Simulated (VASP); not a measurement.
# B2Pd5 (C2/c) in VASP: single point with r2SCAN

Aim: the single point of B2Pd5 with r2SCAN.

All numbers are computed with VASP 6.6.1; they aren't measurements. Logs are shortened: lines on timing, memory, paths and dates and some standing lists are left out, and cuts for length are marked.

## 1. The cell of the first run

The structure is monoclinic, space group C2/c (No. 15). Conventional cell: a = 12.958 Å, b = 5.022 Å, c = 5.545 Å, α = 90.00°, β = 97.03°, γ = 90.00°. Within 3.1 Å of Pd (site symmetry 2) lie 4 B at 2.20 to 2.22 Å and 10 Pd at 2.74 to 3.01 Å. Pd (site symmetry 1) has 3 B at 2.21 to 2.64 Å and 11 Pd at 2.74 to 3.12 Å within 3.2 Å. Within 3.2 Å of Pd (site symmetry 1) lie 4 B at 2.21 to 3.10 Å and 12 Pd at 2.81 to 3.12 Å. B (site symmetry 1) has 8 Pd at 2.20 to 2.83 Å within 2.9 Å.

## 2. Single point, r2SCAN

File POSCAR:

```
B2Pd5
1.0
    6.4788588500      2.5107731600      0.0000000000
    6.4788588500     -2.5107731600      0.0000000000
    0.6787043000      0.0000000000     -5.5037971800
Pd B
10 4
Direct
    0.5727000000      0.4273000000      0.7500000000
    0.4273000000      0.5727000000      0.2500000000
    0.7853000000      0.6401000000      0.6862000000
    0.3599000000      0.2147000000      0.8138000000
    0.2147000000      0.3599000000      0.3138000000
    0.6401000000      0.7853000000      0.1862000000
    0.1910000000      0.0006000000      0.5787000000
    0.9994000000      0.8090000000      0.9213000000
    0.8090000000      0.9994000000      0.4213000000
    0.0006000000      0.1910000000      0.0787000000
    0.4170000000      0.7950000000      0.9230000000
    0.2050000000      0.5830000000      0.5770000000
    0.5830000000      0.2050000000      0.0770000000
    0.7950000000      0.4170000000      0.4230000000
```

File INCAR.step1:

```
SYSTEM = B2Pd5
  ALGO = Normal
  EDIFF = 1E-4
  ENCUT = 520
  GGA = PE
  ISMEAR = -5
  LASPH = .TRUE.
  LCHARG = .FALSE.
  LREAL = .FALSE.
  LWAVE = .TRUE.
  NBANDS = 69
  NELM = 100
  PREC = Accurate
  SIGMA = 0.1
```

File INCAR.step2:

```
SYSTEM = B2Pd5
  ALGO = Normal
  EDIFF = 1E-7
  ENCUT = 520
  ISIF = 2
  ISMEAR = -5
  ISTART = 1
  LASPH = .TRUE.
  LCHARG = .TRUE.
  LELF = .TRUE.
  LMIXTAU = .TRUE.
  LREAL = .FALSE.
  LVHAR = .TRUE.
  LWAVE = .FALSE.
  METAGGA = R2SCAN
  NBANDS = 69
  NELM = 100
  PREC = Accurate
  SIGMA = 0.1
```

File KPOINTS:

```
k-points
0
G
  5 5 4
  0 0 0
```

Potentials or basis: VASP PAW PBE potentials, release 64 (Pd, B).

The run is started by

```console
cat potpaw_PBE.64/Pd/POTCAR potpaw_PBE.64/B/POTCAR > POTCAR
cp INCAR.step1 INCAR
mpirun -np 1 vasp_std > vasp.out
cp INCAR.step2 INCAR
mpirun -np 1 vasp_std > vasp.out
```

OUTCAR:

```text
SYSTEM = B2Pd5
   EDIFF = 1E-7
   ENCUT = 520
   ISIF = 2
   ISMEAR = -5
   ISTART = 1
   LASPH = .TRUE.
   LREAL = .FALSE.
   METAGGA = R2SCAN
   NELM = 100
   PREC = Accurate

 ion  position               nearest neighbor table
   1  0.573  0.427  0.750-  11 2.20  12 2.20  13 2.22  14 2.22   3 2.74   4 2.74   7 2.81   8 2.81
                            10 2.86   9 2.86   2 2.87   2 2.87   8 3.01   7 3.01
   2  0.427  0.573  0.250-  13 2.20  14 2.20  11 2.22  12 2.22   5 2.74   6 2.74  10 2.81   9 2.81
                             8 2.86   7 2.86   1 2.87   1 2.87  10 3.01   9 3.01
   3  0.785  0.640  0.686-  14 2.21  11 2.22  12 2.64   1 2.74   5 2.81   4 2.81   4 2.81   9 2.85
                             6 2.87   6 2.87   7 2.94   8 2.94  10 3.00   7 3.12
   4  0.360  0.215  0.814-  13 2.21  12 2.22  11 2.64   1 2.74   6 2.81   3 2.81   3 2.81  10 2.85
                             5 2.87   5 2.87   8 2.94   7 2.94   9 3.00   8 3.12
   5  0.215  0.360  0.314-  12 2.21  13 2.22  14 2.64   2 2.74   3 2.81   6 2.81   6 2.81   7 2.85
                             4 2.87   4 2.87   9 2.94  10 2.94   8 3.00   9 3.12
   6  0.640  0.785  0.186-  11 2.21  14 2.22  13 2.64   2 2.74   4 2.81   5 2.81   5 2.81   8 2.85
                             3 2.87   3 2.87  10 2.94   9 2.94   7 3.00  10 3.12
   7  0.191  0.001  0.579-  14 2.21  11 2.21   1 2.81   5 2.85   2 2.86   9 2.89  10 2.93  10 2.93
                             3 2.94   8 2.94   4 2.94   6 3.00   1 3.01   3 3.12
   8  0.999  0.809  0.921-  13 2.21  12 2.21   1 2.81   6 2.85   2 2.86  10 2.89   9 2.93   9 2.93
                             4 2.94   7 2.94   3 2.94   5 3.00   1 3.01   4 3.12
   9  0.809  0.999  0.421-  12 2.21  13 2.21   2 2.81   3 2.85   1 2.86   7 2.89   8 2.93   8 2.93
                             5 2.94  10 2.94   6 2.94   4 3.00   2 3.01   5 3.12
  10  0.001  0.191  0.079-  11 2.21  14 2.21   2 2.81   4 2.85   1 2.86   8 2.89   7 2.93   7 2.93
                             6 2.94   9 2.94   5 2.94   3 3.00   2 3.01   6 3.12
  11  0.417  0.795  0.923-   1 2.20   6 2.21  10 2.21   7 2.21   2 2.22   3 2.22   4 2.64
  12  0.205  0.583  0.577-   1 2.20   5 2.21   9 2.21   8 2.21   2 2.22   4 2.22   3 2.64
  13  0.583  0.205  0.077-   2 2.20   4 2.21   8 2.21   9 2.21   1 2.22   5 2.22   6 2.64
  14  0.795  0.417  0.423-   2 2.20   3 2.21   7 2.21  10 2.21   1 2.22   6 2.22   5 2.64

  LATTYP: Found a base centered monoclinic cell.
 ALAT       =    12.9577177000
 B/A-ratio  =     0.3875332397
 C/A-ratio  =     0.4279678602
 COS(beta)  =    -0.1223885900

  Lattice vectors:

 A1 = (  -6.4788588500,  -2.5107731600,   0.0000000000)
 A2 = (  -6.4788588500,   2.5107731600,   0.0000000000)
 A3 = (   0.6787043000,   0.0000000000,  -5.5037971800)

Analysis of symmetry for initial positions (statically):
=====================================================================
 Subroutine PRICEL returns:
 Original cell was already a primitive cell.

 Routine SETGRP: Setting up the symmetry group for a
 base centered monoclinic supercell.

 Subroutine GETGRP returns: Found  4 space group operations
 (whereof  2 operations were pure point group operations)
 out of a pool of  4 trial point group operations.

The static configuration has the point symmetry S_2 .
 The point group associated with its full space group is C_2h.

Analysis of symmetry for dynamics (positions and initial velocities):
=====================================================================
 Subroutine PRICEL returns:
 Original cell was already a primitive cell.

 Routine SETGRP: Setting up the symmetry group for a
 base centered monoclinic supercell.

 Subroutine GETGRP returns: Found  4 space group operations
 (whereof  2 operations were pure point group operations)
 out of a pool of  4 trial point group operations.

The dynamic configuration has the point symmetry S_2 .
 The point group associated with its full space group is C_2h.

 Subroutine INISYM returns: Found  4 space group operations
 (whereof  2 operations are pure point group operations),
 and found     1 'primitive' translations

----------------------------------------------------------------------------------------

                                     Primitive cell

  volume of cell :     179.0599

  direct lattice vectors                    reciprocal lattice vectors
     6.478858850  2.510773160  0.000000000     0.077174084  0.199141845  0.009516772
     6.478858850 -2.510773160  0.000000000     0.077174084 -0.199141845  0.009516772
     0.678704300  0.000000000 -5.503797180     0.000000000  0.000000000 -0.181692742

  length of vectors
[... 60 lines left out ...]

 Found     33 irreducible k-points:

 Following reciprocal coordinates:
            Coordinates               Weight
  0.000000  0.000000  0.000000      1.000000
  0.200000 -0.000000  0.000000      4.000000
  0.400000  0.000000  0.000000      4.000000
  0.200000  0.200000  0.000000      2.000000
  0.400000  0.200000 -0.000000      4.000000
 -0.400000  0.200000  0.000000      4.000000
[... 16 lines left out ...]
 -0.200000 -0.400000  0.250000      4.000000
 -0.200000 -0.200000  0.250000      2.000000
 [... further k-points ...]
   k-points           NKPTS =     33   k-points in BZ     NKDIM =     33   number of bands    NBANDS=     69
   number of dos      NEDOS =    301   number of ions     NIONS =     14
   total plane-waves  NPLWV = 122472
   dimension x,y,z NGX =    54 NGY =   54 NGZ =   42
   dimension x,y,z NGXF=   108 NGYF=  108 NGZF=   84
   ions per type =              10   4
   NGX,Y,Z   is equivalent  to a cutoff of  12.92, 12.92, 12.59 a.u.
   NGXF,Y,Z  is equivalent  to a cutoff of  25.84, 25.84, 25.18 a.u.
 SYSTEM =  B2Pd5
   PREC   = accura    normal or accurate (medium, high low for compatibility)
   ISTART =      1    job   : 0-new  1-cont  2-samecut
   ICHARG =      0    charge: 1-file 2-atom 10-const
   ISPIN  =      1    spin polarized calculation?
   LNONCOLLINEAR =      F non collinear calculations
   LSORBIT =      F    spin-orbit coupling
   LASPH  =      T    aspherical Exc in radial PAW
   ENCUT  =  520.0 eV  38.22 Ry    6.18 a.u.  12.92 12.92 10.31*2*pi/ulx,y,z
   NELM   =    100;   NELMIN=  2; NELMDL=  0     # of ELM steps
   EDIFF  = 0.1E-06   stopping-criterion for ELM
   LREAL  =      F    real-space projection
   EDIFFG = 0.1E-05   stopping-criterion for IOM
   NSW    =      0    number of steps for IOM
   IBRION =     -1    ionic relax: 0-MD 1-quasi-New 2-CG
   NFREE  =      0    steps in history (QN), initial steepest desc. (CG)
   ISIF   =      2    stress and relaxation
   ISYM   =      2    0-nonsym 1-usesym 2-fastsym
   POTIM  = 0.5000    time-step for ionic-motion
   TEBEG  =    0.0;   TEEND  =   0.0 temperature during run
   PSTRESS=    0.0 pullay stress
   NELECT =     112.0000    total number of electrons
   NUPDOWN=      -1.0000    fix difference up-down
   EMIN   =  10.00;   EMAX   =-10.00  energy-range for DOS
   EFERMI =   0.00;   METHOD = LEGACY
   ISMEAR =    -5;   SIGMA  =   0.10  broadening in eV -4-tet -1-fermi 0-gaus
   EFERMI_NEDOS =   21; number of points for ismear=-14 and -15
   IALGO  =     38    algorithm
   IMIX   =      4    mixing-type and parameters
     AMIX     =   0.40;   BMIX     =  1.00
     AMIX_MAG =   1.60;   BMIX_MAG =  1.00
  volume/ion in A,a.u.               =      12.79        86.31
  Fermi-wavevector in a.u.,A,eV,Ry     =   1.400064  2.645738 26.669875  1.960181
  Thomas-Fermi vector in A             =   2.523062
   LORBIT       =      0    0 simple, 1 ext, 2 COOP (PROOUT), +10 PAW based schemes
   METAGGA = R2SCAN    functional components
   LHFCALC =     F    Hartree Fock is set to
   AEXX    =    0.0000 exact exchange contribution
   IVDW    =     0    specifies the selected vdW correction
   LEPSILON=     F    determine dielectric tensor
   LRPA    =     F    only Hartree local field effects (RPA)
 non-spin polarized calculation
 Fermi weights with tetrahedron method with Bloechl corrections
  energy-cutoff  :      520.00
  volume of cell :      179.06
 maximum number of plane-waves:      4844
 NGX is ok and might be reduce to    54
   NGX = 25   NGY = 25   NGZ = 21

 number of electron     111.9999991 magnetization

 Free energy of the ion-electron system (eV)
  ---------------------------------------------------
  ext. energy  EPLUGINS =         0.00000000
  ---------------------------------------------------
  free energy    TOTEN  =      -262.29130182 eV

  energy without entropy =     -262.29130182  energy(sigma->0) =     -262.29130182

 E-fermi :   9.3512     XC(G=0): -13.8586

 val. band max:        9.5620519940   @ k =  -0.2000  -0.2000   0.2500
 cond. band min:       9.2684913017   @ k =  -0.2000   0.2000   0.5000
 fundamental gap:     -0.2935606922
 Fermi energy:         9.3511718872

 k-point     1 :       0.0000    0.0000    0.0000
  band No.  band energies     occupation
      1      -1.3786      2.00000
      2       0.4485      2.00000
      3       0.5752      2.00000
      4       1.1766      2.00000
      5       2.8485      2.00000
      6       2.9294      2.00000
[... 1693 lines left out ...]
     67      13.6849      0.00000
     68      15.4129      0.00000

 [... further k-points ...]

 [bands above 68 left out]

------------------------ aborting loop because EDIFF is reached ----------------------------------------

  FORCE on cell =-STRESS in cart. coord.  units (eV):
  Direction    XX          YY          ZZ          XY          YZ          ZX
  --------------------------------------------------------------------------------------
  -------------------------------------------------------------------------------------
  Total       -5.6711833     -7.5118809     -6.0237383      0.0000000      0.0000000      0.8623141
  in kB      -50.7441354    -67.2141732    -53.8986970      0.0000000      0.0000000      7.7157411
  external PRESSURE =     -57.2856685 kB  Pullay stress =       0.0000000 kB

 VOLUME and BASIS-vectors are now :
 -----------------------------------------------------------------------------
  energy-cutoff  :      520.00
  volume of cell :      179.06
      direct lattice vectors                 reciprocal lattice vectors
     6.478858850  2.510773160  0.000000000     0.077174084  0.199141845  0.009516772
     6.478858850 -2.510773160  0.000000000     0.077174084 -0.199141845  0.009516772
     0.678704300  0.000000000 -5.503797180     0.000000000  0.000000000 -0.181692742

 POSITION                                       TOTAL-FORCE (eV/Angst)
 -----------------------------------------------------------------------------------
      6.98789      0.36507     -4.12785        -0.000000     -0.089819      0.000000
      6.64853     -0.36507     -1.37595        -0.000000      0.089819      0.000000
      9.70069      0.36456     -3.77671        -0.320504     -0.085903      0.067419
      4.27508      0.36456     -4.47899         0.320504     -0.085903     -0.067419
      3.93573     -0.36456     -1.72709         0.320504      0.085903     -0.067419
      9.36134     -0.36456     -1.02481        -0.320504      0.085903      0.067419
      1.63412      0.47805     -3.18505         0.106812     -0.268025     -0.078201
     12.34166      0.47805     -5.07065        -0.106812     -0.268025      0.078201
     12.00231     -0.47805     -2.31875        -0.106812      0.268025      0.078201
      1.29476     -0.47805     -0.43315         0.106812      0.268025     -0.078201
      8.47882     -0.94907     -5.08000         0.676562     -0.466524      0.052651
      5.49695     -0.94907     -3.17569        -0.676562     -0.466524     -0.052651
      5.15760      0.94907     -0.42379        -0.676562      0.466524     -0.052651
      8.13947      0.94907     -2.32811         0.676562      0.466524      0.052651
 -----------------------------------------------------------------------------------
    total drift:                                0.000000     -0.000000      0.000000

  FREE ENERGIE OF THE ION-ELECTRON SYSTEM (eV)
  ---------------------------------------------------
  free  energy   TOTEN  =      -262.2913018165 eV

  energy  without entropy=     -262.2913018165  energy(sigma->0) =     -262.29130182
```

Wall time 48 min (1 thread of Oxide Virtual Turin-like, shared host); peak memory 0.54 GiB.

What came out:

| Item | Value |
| --- | --- |
| Free energy | -262.2913 eV |
| Pressure | -5.7 GPa |
| Largest force | 0.824 eV/Å |
| Band gap on the k mesh | zero (bands 56 and 57 overlap by 0.82 eV) |

Forces in eV/Å, atoms in the order of the input:
```
Pd   0.000 -0.090  0.000
Pd   0.000  0.090  0.000
Pd  -0.321 -0.086  0.067
Pd   0.321 -0.086 -0.067
Pd   0.321  0.086 -0.067
Pd  -0.321  0.086  0.067
Pd   0.107 -0.268 -0.078
Pd  -0.107 -0.268  0.078
Pd  -0.107  0.268  0.078
Pd   0.107  0.268 -0.078
B    0.677 -0.467  0.053
B   -0.677 -0.467 -0.053
B   -0.677  0.467 -0.053
B    0.677  0.467  0.053
```

Caveat: the cell stands under tension; the PAW data sets were made with another functional, which shifts forces and pressure a little; tetrahedron occupations give inexact forces and stress in metals.
